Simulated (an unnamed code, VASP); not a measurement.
# HfO2 (amorphous HfO2) in two plane-wave programs

One calculation is typed for both programs; each brings its own data sets. How far apart do they land? Of the first pair: The cell is taken from a series of runs on this material, whose earlier steps may have relaxed, scaled, displaced or heated it; both programs get it as it stands.

Calculated with the unnamed code; plane waves, with VASP 6.6.1 beside it; PBE.

## Step 1: The starting structure

The cell holds 66 atoms: 22 Hf and 44 O. Cell: a = 9.303 Å, b = 9.647 Å, c = 9.440 Å, α = 87.5°, β = 90.5°, γ = 92.4°. As first built, before any earlier steps moved the atoms or strained the cell (in the runner's words): 66 atoms (22 Zr, 44 O) placed at random at 5.13 g/cm^3, melted at 5000 K for 10 ps at fixed volume with the Morse and Coulomb pair potential with partial charges (Pedone, Malavasi, Menziani, Cormack and Segre, J. Phys. Chem. B 110, 11780 (2006)). Quenched from 5000 K to 300 K at 5 K/ps and fixed volume, held 10 ps at zero pressure, then minimised at fixed cell. Then Zr was replaced by Hf and the cell scaled by 1.008 (the potential has no terms for the new elements, so the cell is a start for a DFT relaxation).

## Step 2: unnamed code: single point, PBE, pair 1

The unnamed code runs on its PAW soft_1 files.

With cell and atoms fixed, the geometry can't cause a difference; cores, projectors, grids and the points listed under the comparison can.

The input, input.yaml:

```yaml
crystal:
  lattice:
    - [9.30035, -0.19573, -0.0425]
    - [-0.19573, 9.64236, 0.20609]
    - [-0.0425, 0.20609, 9.43782]
  atoms:
    - { symbol: Hf, position: [0.74533, 0.0586, 0.39804] }
    - { symbol: Hf, position: [0.18789, 0.64173, 0.40143] }
    - { symbol: Hf, position: [0.91641, 0.00613, 0.99829] }
    - { symbol: Hf, position: [0.70477, 0.28798, 0.08939] }
    - { symbol: Hf, position: [0.5979, 0.91294, 0.11563] }
    - { symbol: Hf, position: [0.85411, 0.22789, 0.72954] }
    - { symbol: Hf, position: [0.33302, 0.11175, 0.03175] }
    - { symbol: Hf, position: [0.00627, 0.56096, 0.72952] }
    - { symbol: Hf, position: [0.00067, 0.91614, 0.62506] }
    - { symbol: Hf, position: [0.14832, 0.04313, 0.32811] }
    - { symbol: Hf, position: [0.49768, 0.55389, 0.00635] }
    - { symbol: Hf, position: [0.32641, 0.74671, 0.70722] }
    - { symbol: Hf, position: [0.42531, 0.0983, 0.623] }
    - { symbol: Hf, position: [0.59441, 0.42728, 0.66056] }
    - { symbol: Hf, position: [0.43488, 0.31578, 0.34759] }
    - { symbol: Hf, position: [0.13963, 0.42702, 0.13219] }
    - { symbol: Hf, position: [0.60496, 0.66362, 0.39317] }
    - { symbol: Hf, position: [0.91049, 0.37554, 0.37727] }
    - { symbol: Hf, position: [0.67883, 0.81308, 0.73855] }
    - { symbol: Hf, position: [0.17819, 0.77944, 0.06761] }
    - { symbol: Hf, position: [0.26167, 0.34124, 0.77299] }
    - { symbol: Hf, position: [0.85626, 0.60889, 0.10794] }
    - { symbol: O, position: [0.61142, 0.69545, 0.1349] }
    - { symbol: O, position: [0.38169, 0.90362, 0.07046] }
    - { symbol: O, position: [0.32455, 0.15514, 0.24639] }
    - { symbol: O, position: [0.72717, 0.25942, 0.29884] }
    - { symbol: O, position: [0.91283, 0.40104, 0.15184] }
    - { symbol: O, position: [0.23424, 0.54982, 0.73489] }
    - { symbol: O, position: [0.48453, 0.90445, 0.66716] }
    - { symbol: O, position: [0.55107, 0.12595, 0.0546] }
    - { symbol: O, position: [0.39053, 0.67718, 0.47601] }
    - { symbol: O, position: [0.7161, 0.90448, 0.93173] }
    - { symbol: O, position: [0.62617, 0.87514, 0.33728] }
    - { symbol: O, position: [0.87272, 0.21186, 0.51663] }
    - { symbol: O, position: [0.20207, 0.8237, 0.84896] }
    - { symbol: O, position: [0.95239, 0.80214, 0.05355] }
    - { symbol: O, position: [0.02127, 0.55423, 0.94749] }
    - { symbol: O, position: [0.46777, 0.4249, 0.83384] }
    - { symbol: O, position: [0.80833, 0.44053, 0.70187] }
    - { symbol: O, position: [0.21934, 0.03314, 0.5376] }
    - { symbol: O, position: [0.79523, 0.57849, 0.31695] }
    - { symbol: O, position: [0.19705, 0.83725, 0.28845] }
    - { symbol: O, position: [0.95715, 0.96953, 0.41544] }
    - { symbol: O, position: [0.83181, 0.20137, 0.94573] }
    - { symbol: O, position: [0.62796, 0.22191, 0.69949] }
    - { symbol: O, position: [0.53252, 0.12837, 0.44048] }
    - { symbol: O, position: [0.50419, 0.69817, 0.8384] }
    - { symbol: O, position: [0.78952, 0.0317, 0.17541] }
    - { symbol: O, position: [0.29682, 0.60103, 0.06407] }
    - { symbol: O, position: [0.12822, 0.74978, 0.58197] }
    - { symbol: O, position: [0.23454, 0.30838, 0.99337] }
    - { symbol: O, position: [0.06958, 0.61515, 0.21241] }
    - { symbol: O, position: [0.71215, 0.48934, 0.99121] }
    - { symbol: O, position: [0.1215, 0.02426, 0.08582] }
    - { symbol: O, position: [0.04897, 0.33667, 0.74674] }
    - { symbol: O, position: [0.3697, 0.31109, 0.58306] }
    - { symbol: O, position: [0.76957, 0.96188, 0.60598] }
    - { symbol: O, position: [0.06776, 0.25503, 0.29777] }
    - { symbol: O, position: [0.50875, 0.3838, 0.15281] }
    - { symbol: O, position: [0.33176, 0.13697, 0.81495] }
    - { symbol: O, position: [0.03238, 0.5077, 0.50031] }
    - { symbol: O, position: [0.97819, 0.04577, 0.78668] }
    - { symbol: O, position: [0.27417, 0.45512, 0.31375] }
    - { symbol: O, position: [0.57426, 0.44986, 0.44537] }
    - { symbol: O, position: [0.65316, 0.6541, 0.59842] }
    - { symbol: O, position: [0.89274, 0.74767, 0.73184] }
kpoints:
  mp_grid: { grid: [1, 1, 1] }
hamiltonian:
  xc: pbe
  pseudopotentials: { kind: paw, paw: { folder: soft_1 } }
scf:
  occupations: { method: fixed }
output:
  forces: true
  stress: true
  populations: true
  dos:
    method: { smearing: { sigma: 0.1 } }
    de: 0.1
    projected: { site_lists: { Hf: [Hf], O: [O] } }
  eigenvalues: true
  write_density: true
  write_potential: true
  volumetric_format: npy
  elf: true
```

Run with:

```sh
dft run input.yaml --threads 4 --pin off --max-ram 8192MiB --backend cpu --events-out ev --progress --plain --runs-dir out
```

Numbers of over 12 decimals in the logs are rounded to 6 here.

Log:

```text
Engine: dft, x86_64-unknown-linux-gnu
Pseudopotentials: kind: paw
Pseudopotential: Hf, paw, valence charge 26, recommended cutoff 420 eV (normal), soft_1/Hf.paw
Pseudopotential: O, paw, valence charge 6, recommended cutoff 420 eV (normal), soft_1/O.paw
Functional definition: PBE
  parameter kappa = 0.804
  parameter beta = 0.066725
  exchange = pbe_x(kappa = kappa, mu = beta*pi^2/3)
  correlation = pbe_c(beta = beta)
Crystal: 66 atoms, lattice volume = 845.588 Å³
Basis set: ecut = 420 eV, 16523 PW (Γ), exchange–correlation on 128×144×128 points (8 copies of the dense FFT grid, shifted against one another)
Bands: 502, of which v1, the nominal top of the filled ones, is band 418 counted from 1 (417 counted from 0)
Symmetry: 1 space group operations
Space group: P1 (ITA 1), of the structure as read, at distance tolerance 9.5e-5 Å
k-points: 1
Non-local potential: Hf, projectors of the file, l = 0: 3, l = 1: 2, l = 2: 2, l = 3: 3
Non-local potential: O, projectors of the file, l = 0: 2, l = 1: 2, l = 2: 1
PAW form: soft (Blöchl's): semilocal exchange-correlation on the pseudo side does not see the compensation charge
PAW one-centre angular grid: Hf, 590 points (default); XC on 64 Gauss nodes
PAW one-centre angular grid: O, 110 points (default); XC on 64 Gauss nodes
Initial density: superposition of atomic densities (chi_scale 0.1, normalization cell, long waves kept (reshape's long-wave potential 0.06 eV rms))
Initial wavefunctions: pseudopotential atomic-orbital guess
Functional: x = pbe(κ = 0.804, μ = 0.219515), c = pbe(β = 0.066725)
SCF iter   1: F=—  HF=-370982.554225 eV  |F-HF|=—  |Δ(HF+E_count)|=         —  Δρ=8.49e-2  dr2=5.33e1  ethr=3.10e-3  ⟨swp⟩=5.0  Hψ=1311  notcnv=0  defer=81
preconditioner: auto → Resta (q_TF=auto, 2.723 Å⁻¹)  ε∞=4.6  [insulator: Δε(μ)=3.219 eV  Ē_g=18.853 eV  n_scr=274 (ndim 8)  ℏωp=35.9 eV  f_vac=0.045  ε∞_Penn≈4.6]
SCF iter   2: F=—  HF=-370970.566798 eV  |F-HF|=—  |Δ(HF+E_count)|=    1.20e1  Δρ=4.07e-2  dr2=1.40e1  ethr=3.10e-3  ⟨swp⟩=2.0  Hψ=978  notcnv=0  defer=80
SCF iter   3: F=—  HF=-370967.181998 eV  |F-HF|=—  |Δ(HF+E_count)|=    3.38e0  Δρ=2.29e-2  dr2=4.19e0  ethr=1.68e-3  ⟨swp⟩=3.0  Hψ=758  notcnv=0  defer=80
SCF iter   4: F=—  HF=-370966.142887 eV  |F-HF|=—  |Δ(HF+E_count)|=    1.04e0  Δρ=7.38e-3  dr2=3.81e-1  ethr=5.01e-4  ⟨swp⟩=3.0  Hψ=1001  notcnv=0  defer=81
SCF iter   5: F=—  HF=-370966.364064 eV  |F-HF|=—  |Δ(HF+E_count)|=   2.21e-1  Δρ=3.90e-3  dr2=1.18e-1  ethr=4.56e-5  ⟨swp⟩=3.0  Hψ=836  notcnv=0  defer=82
SCF iter   6: F=—  HF=-370966.349558 eV  |F-HF|=—  |Δ(HF+E_count)|=   1.45e-2  Δρ=1.02e-3  dr2=1.05e-2  ethr=1.41e-5  ⟨swp⟩=2.0  Hψ=833  notcnv=0  defer=82
SCF iter   7: F=—  HF=-370966.359929 eV  |F-HF|=—  |Δ(HF+E_count)|=   1.04e-2  Δρ=6.03e-4  dr2=3.25e-3  ethr=1.26e-6  ⟨swp⟩=2.0  Hψ=842  notcnv=0  defer=82
SCF iter   8: F=—  HF=-370966.363757 eV  |F-HF|=—  |Δ(HF+E_count)|=   3.83e-3  Δρ=4.08e-4  dr2=1.22e-3  ethr=3.89e-7  ⟨swp⟩=2.0  Hψ=842  notcnv=0  defer=82
SCF iter   9: F=—  HF=-370966.363167 eV  |F-HF|=—  |Δ(HF+E_count)|=   5.90e-4  Δρ=9.77e-5  dr2=1.05e-4  ethr=1.46e-7  ⟨swp⟩=2.0  Hψ=840  notcnv=0  defer=80
SCF iter  10: F=—  HF=-370966.363316 eV  |F-HF|=—  |Δ(HF+E_count)|=   1.49e-4  Δρ=7.40e-5  dr2=4.08e-5  ethr=1.26e-8  ⟨swp⟩=2.0  Hψ=840  notcnv=0  defer=80
SCF iter  11: F=—  HF=-370966.365115 eV  |F-HF|=—  |Δ(HF+E_count)|=   1.80e-3  Δρ=3.59e-5  dr2=9.77e-6  ethr=4.88e-9  ⟨swp⟩=2.0  Hψ=914  notcnv=0  defer=80
SCF iter  12: F=—  HF=-370966.365120 eV  |F-HF|=—  |Δ(HF+E_count)|=   4.80e-6  Δρ=1.21e-5  dr2=1.42e-6  ethr=1.17e-9  ⟨swp⟩=2.0  Hψ=829  notcnv=0  defer=80
SCF iter  13: F=—  HF=-370966.365122 eV  |F-HF|=—  |Δ(HF+E_count)|=   1.59e-6  Δρ=5.09e-6  dr2=2.32e-7  ethr=1.70e-10  ⟨swp⟩=2.0  Hψ=752  notcnv=0  defer=80
SCF iter  14: F=-370966.365122 eV  HF=-370966.365122 eV  |F-HF|=5.88e-9  |Δ(HF+E_count)|=   8.04e-8  Δρ=2.14e-6  dr2=3.73e-8  ethr=1.20e-11  ⟨swp⟩=19.0  Hψ=5665  notcnv=0
SCF 1 converged in 14 iterations: F = -370966.365122 eV  dr2 = 3.73e-8
  greatest PAW one-centre occupation: 0.999 electrons in one spin orbital (limit 2), on the Hf atom at site 10 (counted from 0), in its partial waves of l = 0
SCF converged after 14 iterations
Free energy (F): -370966.365122 eV
Harris-Foulkes:  -370966.365122 eV  (|F-HF|=5.88e-9)
Internal energy: -370966.365122 eV  (E = F + TS)
E sigma→0 (E₀):  -370966.365122 eV
Fermi energy:    11.154819 eV
--- Per-component energies (eV) ---
  E_band       = -2509.311716
  E_kinetic    = 16305.595251
  E_local      = -175177.369689  (includes V_loc(G=0)·N_el)
  E_nonlocal   = 3709.379967
  E_hartree    = 82776.731532
  E_xc         = -8999.187116
  E_vxc        = -9606.013052  (∫ρ·V_xc dr)
  E_paw        = -176555.808076  (= ΣΔE_a)
  E_vpaw       = -3294.396303  (= ΣTr[D̂ρ^β])
  E_aug_tail   = 0.034920  (compensation charges beyond the density's cutoff)
[...]
atom  26  O     -0.00116859     0.00335205    -0.00467735
  atom  27  O     -0.00474411     0.00281264    -0.00285260
  atom  28  O      0.00373415     0.00190589    -0.00761473
  atom  29  O     -0.00066509    -0.00416677    -0.00044713
  atom  30  O      0.00145483    -0.00081753    -0.00323859
  atom  31  O      0.00262750    -0.00303521     0.00283817
  atom  32  O      0.00460613    -0.00537505    -0.00580674
  atom  33  O     -0.00120392    -0.00442415     0.00167008
  atom  34  O     -0.00054051    -0.00350503    -0.00001820
  atom  35  O     -0.00906922     0.00266194     0.01228744
  atom  36  O     -0.00351031    -0.00298238    -0.00080446
  atom  37  O     -0.00087399    -0.00245875    -0.00912603
  atom  38  O      0.00220797     0.00598849    -0.00285960
  atom  39  O     -0.00343869    -0.00535693    -0.00166063
  atom  40  O      0.00102585    -0.00002848     0.00525317
  atom  41  O     -0.00331986    -0.00008532     0.00447403
  atom  42  O     -0.00062704    -0.00295637     0.00303022
  atom  43  O     -0.00641895     0.00270434     0.00151993
  atom  44  O     -0.00098627     0.00482819     0.00602743
  atom  45  O     -0.00567145     0.00094623     0.00063307
  atom  46  O      0.00182796    -0.00218908     0.00169245
  atom  47  O      0.00359356    -0.00040015    -0.00487780
  atom  48  O      0.00642692    -0.00014938     0.00043236
  atom  49  O      0.00664141     0.00131304     0.00232818
[...]
atom  59  O     -0.00271969    -0.00092462    -0.00258330
  atom  60  O     -0.00099044     0.00580829     0.00257754
  atom  61  O     -0.00004527    -0.00218375     0.00022604
  atom  62  O     -0.00163396     0.00499480    -0.00707687
  atom  63  O      0.00313840    -0.00056065    -0.00069258
  atom  64  O     -0.00206609    -0.00391440     0.00143370
  atom  65  O      0.00089853     0.00515537     0.00041668
  atom  66  O     -0.00066334     0.00335430     0.00416426
  max |Σ_I F_I| component: 9.25e-5 eV/Å
--- Stress (GPa, compression-positive) ---
       -0.023714      -0.003386      -0.003958
       -0.003386      -0.015839      -0.010663
       -0.003958      -0.010663      -0.004083
  P = ⅓ Tr σ = -0.0145 GPa (-0.145 kbar)
--- Band table (eV) ---
  k-point 0: bands = [... 414 lower, 10.9573, 11.0086, 11.0550, 11.1548, 15.0748, 15.3077, 15.3551, 15.4319, ... 80 higher]
--- Löwdin populations: 66 sites ---
  site symbol       q [e]
     0     Hf     24.5207
     1     Hf     24.5572
     2     Hf     24.5646
     3     Hf     24.5544
     4     Hf     24.5464
     5     Hf     24.5788
     6     Hf     24.5461
     7     Hf     24.5180
     8     Hf     24.5309
     9     Hf     24.5395
    10     Hf     24.5932
    11     Hf     24.5688
    12     Hf     24.5835
    13     Hf     24.5681
    14     Hf     24.5520
    15     Hf     24.5546
    16     Hf     24.5106
    17     Hf     24.5767
    18     Hf     24.5673
    19     Hf     24.5458
    20     Hf     24.5851
    21     Hf     24.5701
    22      O      6.7166
    23      O      6.6573
[...]
58      O      6.6749
    59      O      6.6638
    60      O      6.6945
    61      O      6.6691
    62      O      6.6689
    63      O      6.6410
    64      O      6.6486
    65      O      6.6680
  spilling = 0.002717 (of n_electrons = 836.000000)
```

The job ended after 14 s (4 threads of Intel Xeon Platinum 8488C (Sapphire Rapids), shared host; peak memory 1.5 GiB).

## Step 3: VASP: single point, PBE, pair 1

The same cell, functional and mesh now go to VASP, with its own data sets.

Lines of VASP's logs that name or quote its potential files are left out.

The input, INCAR:

```
SYSTEM = HfO2
PREC = Accurate
ENCUT = 600
EDIFF = 1E-06
NELM = 120
ISMEAR = 0
SIGMA = 0.01
LREAL = Auto
ALGO = Normal
GGA = PE
NBANDS = 288
LASPH = .TRUE.
LORBIT = 11
LWAVE = .FALSE.
LCHARG = .FALSE.
ISIF = 2
GGA_COMPAT = .FALSE.
EFERMI = MIDGAP
NCORE = 2
```

The input, POSCAR:

```
HfO2
1.0
    9.3003500000     -0.1957300000     -0.0425000000
   -0.1957300000      9.6423600000      0.2060900000
   -0.0425000000      0.2060900000      9.4378200000
Hf O
22 44
Direct
    0.7453300000      0.0586000000      0.3980400000
    0.1878900000      0.6417300000      0.4014300000
    0.9164100000      0.0061300000      0.9982900000
    0.7047700000      0.2879800000      0.0893900000
    0.5979000000      0.9129400000      0.1156300000
    0.8541100000      0.2278900000      0.7295400000
    0.3330200000      0.1117500000      0.0317500000
    0.0062700000      0.5609600000      0.7295200000
    0.0006700000      0.9161400000      0.6250600000
    0.1483200000      0.0431300000      0.3281100000
    0.4976800000      0.5538900000      0.0063500000
    0.3264100000      0.7467100000      0.7072200000
    0.4253100000      0.0983000000      0.6230000000
    0.5944100000      0.4272800000      0.6605600000
    0.4348800000      0.3157800000      0.3475900000
    0.1396300000      0.4270200000      0.1321900000
    0.6049600000      0.6636200000      0.3931700000
    0.9104900000      0.3755400000      0.3772700000
    0.6788300000      0.8130800000      0.7385500000
    0.1781900000      0.7794400000      0.0676100000
    0.2616700000      0.3412400000      0.7729900000
    0.8562600000      0.6088900000      0.1079400000
    0.6114200000      0.6954500000      0.1349000000
    0.3816900000      0.9036200000      0.0704600000
    0.3245500000      0.1551400000      0.2463900000
    0.7271700000      0.2594200000      0.2988400000
    0.9128300000      0.4010400000      0.1518400000
    0.2342400000      0.5498200000      0.7348900000
    0.4845300000      0.9044500000      0.6671600000
    0.5510700000      0.1259500000      0.0546000000
    0.3905300000      0.6771800000      0.4760100000
    0.7161000000      0.9044800000      0.9317300000
    0.6261700000      0.8751400000      0.3372800000
    0.8727200000      0.2118600000      0.5166300000
    0.2020700000      0.8237000000      0.8489600000
    0.9523900000      0.8021400000      0.0535500000
    0.0212700000      0.5542300000      0.9474900000
    0.4677700000      0.4249000000      0.8338400000
    0.8083300000      0.4405300000      0.7018700000
    0.2193400000      0.0331400000      0.5376000000
    0.7952300000      0.5784900000      0.3169500000
    0.1970500000      0.8372500000      0.2884500000
    0.9571500000      0.9695300000      0.4154400000
    0.8318100000      0.2013700000      0.9457300000
    0.6279600000      0.2219100000      0.6994900000
    0.5325200000      0.1283700000      0.4404800000
    0.5041900000      0.6981700000      0.8384000000
    0.7895200000      0.0317000000      0.1754100000
    0.2968200000      0.6010300000      0.0640700000
    0.1282200000      0.7497800000      0.5819700000
    0.2345400000      0.3083800000      0.9933700000
    0.0695800000      0.6151500000      0.2124100000
    0.7121500000      0.4893400000      0.9912100000
    0.1215000000      0.0242600000      0.0858200000
    0.0489700000      0.3366700000      0.7467400000
    0.3697000000      0.3110900000      0.5830600000
    0.7695700000      0.9618800000      0.6059800000
    0.0677600000      0.2550300000      0.2977700000
    0.5087500000      0.3838000000      0.1528100000
    0.3317600000      0.1369700000      0.8149500000
    0.0323800000      0.5077000000      0.5003100000
    0.9781900000      0.0457700000      0.7866800000
    0.2741700000      0.4551200000      0.3137500000
    0.5742600000      0.4498600000      0.4453700000
    0.6531600000      0.6541000000      0.5984200000
    0.8927400000      0.7476700000      0.7318400000
```

The input, KPOINTS:

```
Automatic mesh
0
Gamma
1 1 1
0 0 0
```

PAW data sets: Hf_pv and O (PBE family, release 64).

Run with:

```sh
mpirun -np 8 vasp_gam
```

Log:

```text
[banner, memory and clock lines left out]
running    8 mpi-ranks, on    1 nodes
[...]
LDA part: xc-table for (Slater+PW92), standard interpolation
 POSCAR, INCAR and KPOINTS ok, starting setup
[...]
entering main loop
       N       E                     dE             d eps       ncg     rms          rms(c)
DAV:   1     0.493071570929E+04    0.49307E+04   -0.33862E+05   576   0.197E+03
DAV:   2    -0.350640146469E+03   -0.52814E+04   -0.50880E+04   712   0.512E+02
DAV:   3    -0.775624528831E+03   -0.42498E+03   -0.42218E+03   664   0.126E+02
DAV:   4    -0.786269952476E+03   -0.10645E+02   -0.10604E+02   664   0.213E+01
[...]
DAV:  16    -0.662070919946E+03   -0.46784E-05   -0.90704E-06   600   0.682E-03    0.138E-02
DAV:  17    -0.662070923451E+03   -0.35042E-05   -0.38996E-06   560   0.433E-03    0.678E-03
DAV:  18    -0.662070923818E+03   -0.36786E-06   -0.14694E-06   416   0.281E-03
   1 F= -.66207092E+03 E0= -.66207092E+03  d E =0.000000E+00
```

Hardware: 8 MPI ranks of AMD EPYC 9R45 (Zen 5), shared host.

From OUTCAR (step 3):

```text
  Total      -15.3352198    -15.6434683    -14.9659874      0.0069546      0.4080593      0.2136942
  in kB      -29.0564027    -29.6404565    -28.3567998      0.0131772      0.7731702      0.4048971
  external PRESSURE =     -29.0178863 kB  Pullay stress =       0.0000000 kB

 POSITION                                       TOTAL-FORCE (eV/Angst)
 -----------------------------------------------------------------------------------
      6.90344      0.50119      3.73703         0.028835      0.017954      0.017710
      1.60478      6.23375      3.91289        -0.022852      0.005373     -0.002338
      8.47931      0.08548      9.38400        -0.065999     -0.020189      0.009528
      6.49444      2.65728      0.87304         0.024662      0.002717      0.034519
      5.37708      8.70970      1.25403         0.032625      0.033417     -0.021157
      7.86791      2.18057      6.89593         0.030169      0.087267     -0.009084
      3.07398      1.01890      0.30853         0.004315     -0.019962      0.060646
     -0.08249      5.55810      7.00042         0.037266     -0.080059      0.019786
     -0.19965      8.96244      6.08798        -0.071031     -0.046708     -0.008360
      1.35704      0.45446      3.09923         0.008272     -0.016880      0.001394
      4.51992      5.24470      0.15293         0.063632     -0.034192     -0.023512
      2.85952      7.28191      6.81463        -0.034298     -0.049008      0.026189
      3.90981      0.99299      5.88194         0.000665      0.051311     -0.017095
      5.41652      4.13978      6.29704         0.052217     -0.055696     -0.021019
[...]
-----------------------------------------------------------------------------------
    total drift:                               -0.009080      0.001857      0.000178

  FREE ENERGIE OF THE ION-ELECTRON SYSTEM (eV)
  ---------------------------------------------------
  free  energy   TOTEN  =      -662.0709238185 eV

  energy  without entropy=     -662.0709238185  energy(sigma->0) =     -662.07092382

[... 1 further part left out ...]
```

Harder data sets than Hf_pv exist (the GW ones), and pressures, volumes and forces can shift noticeably with them.

(Part 1 of 3 ends here.)

[Lines on the potential files, build, host, timing and source positions are cut from VASP's logs without a mark.]

[Logs are printed without paths, hosts, clocks, repeated set-up lines and the standing remarks that a program may print on its own settings, such as how far it seeks lower states.]

[Hosts, paths, dates, database ids (printed as entryN), source tags and the programs' standing remarks are cut or masked in the printed files.]

[VASP runs that did not converge can be left out without a line of their own.]
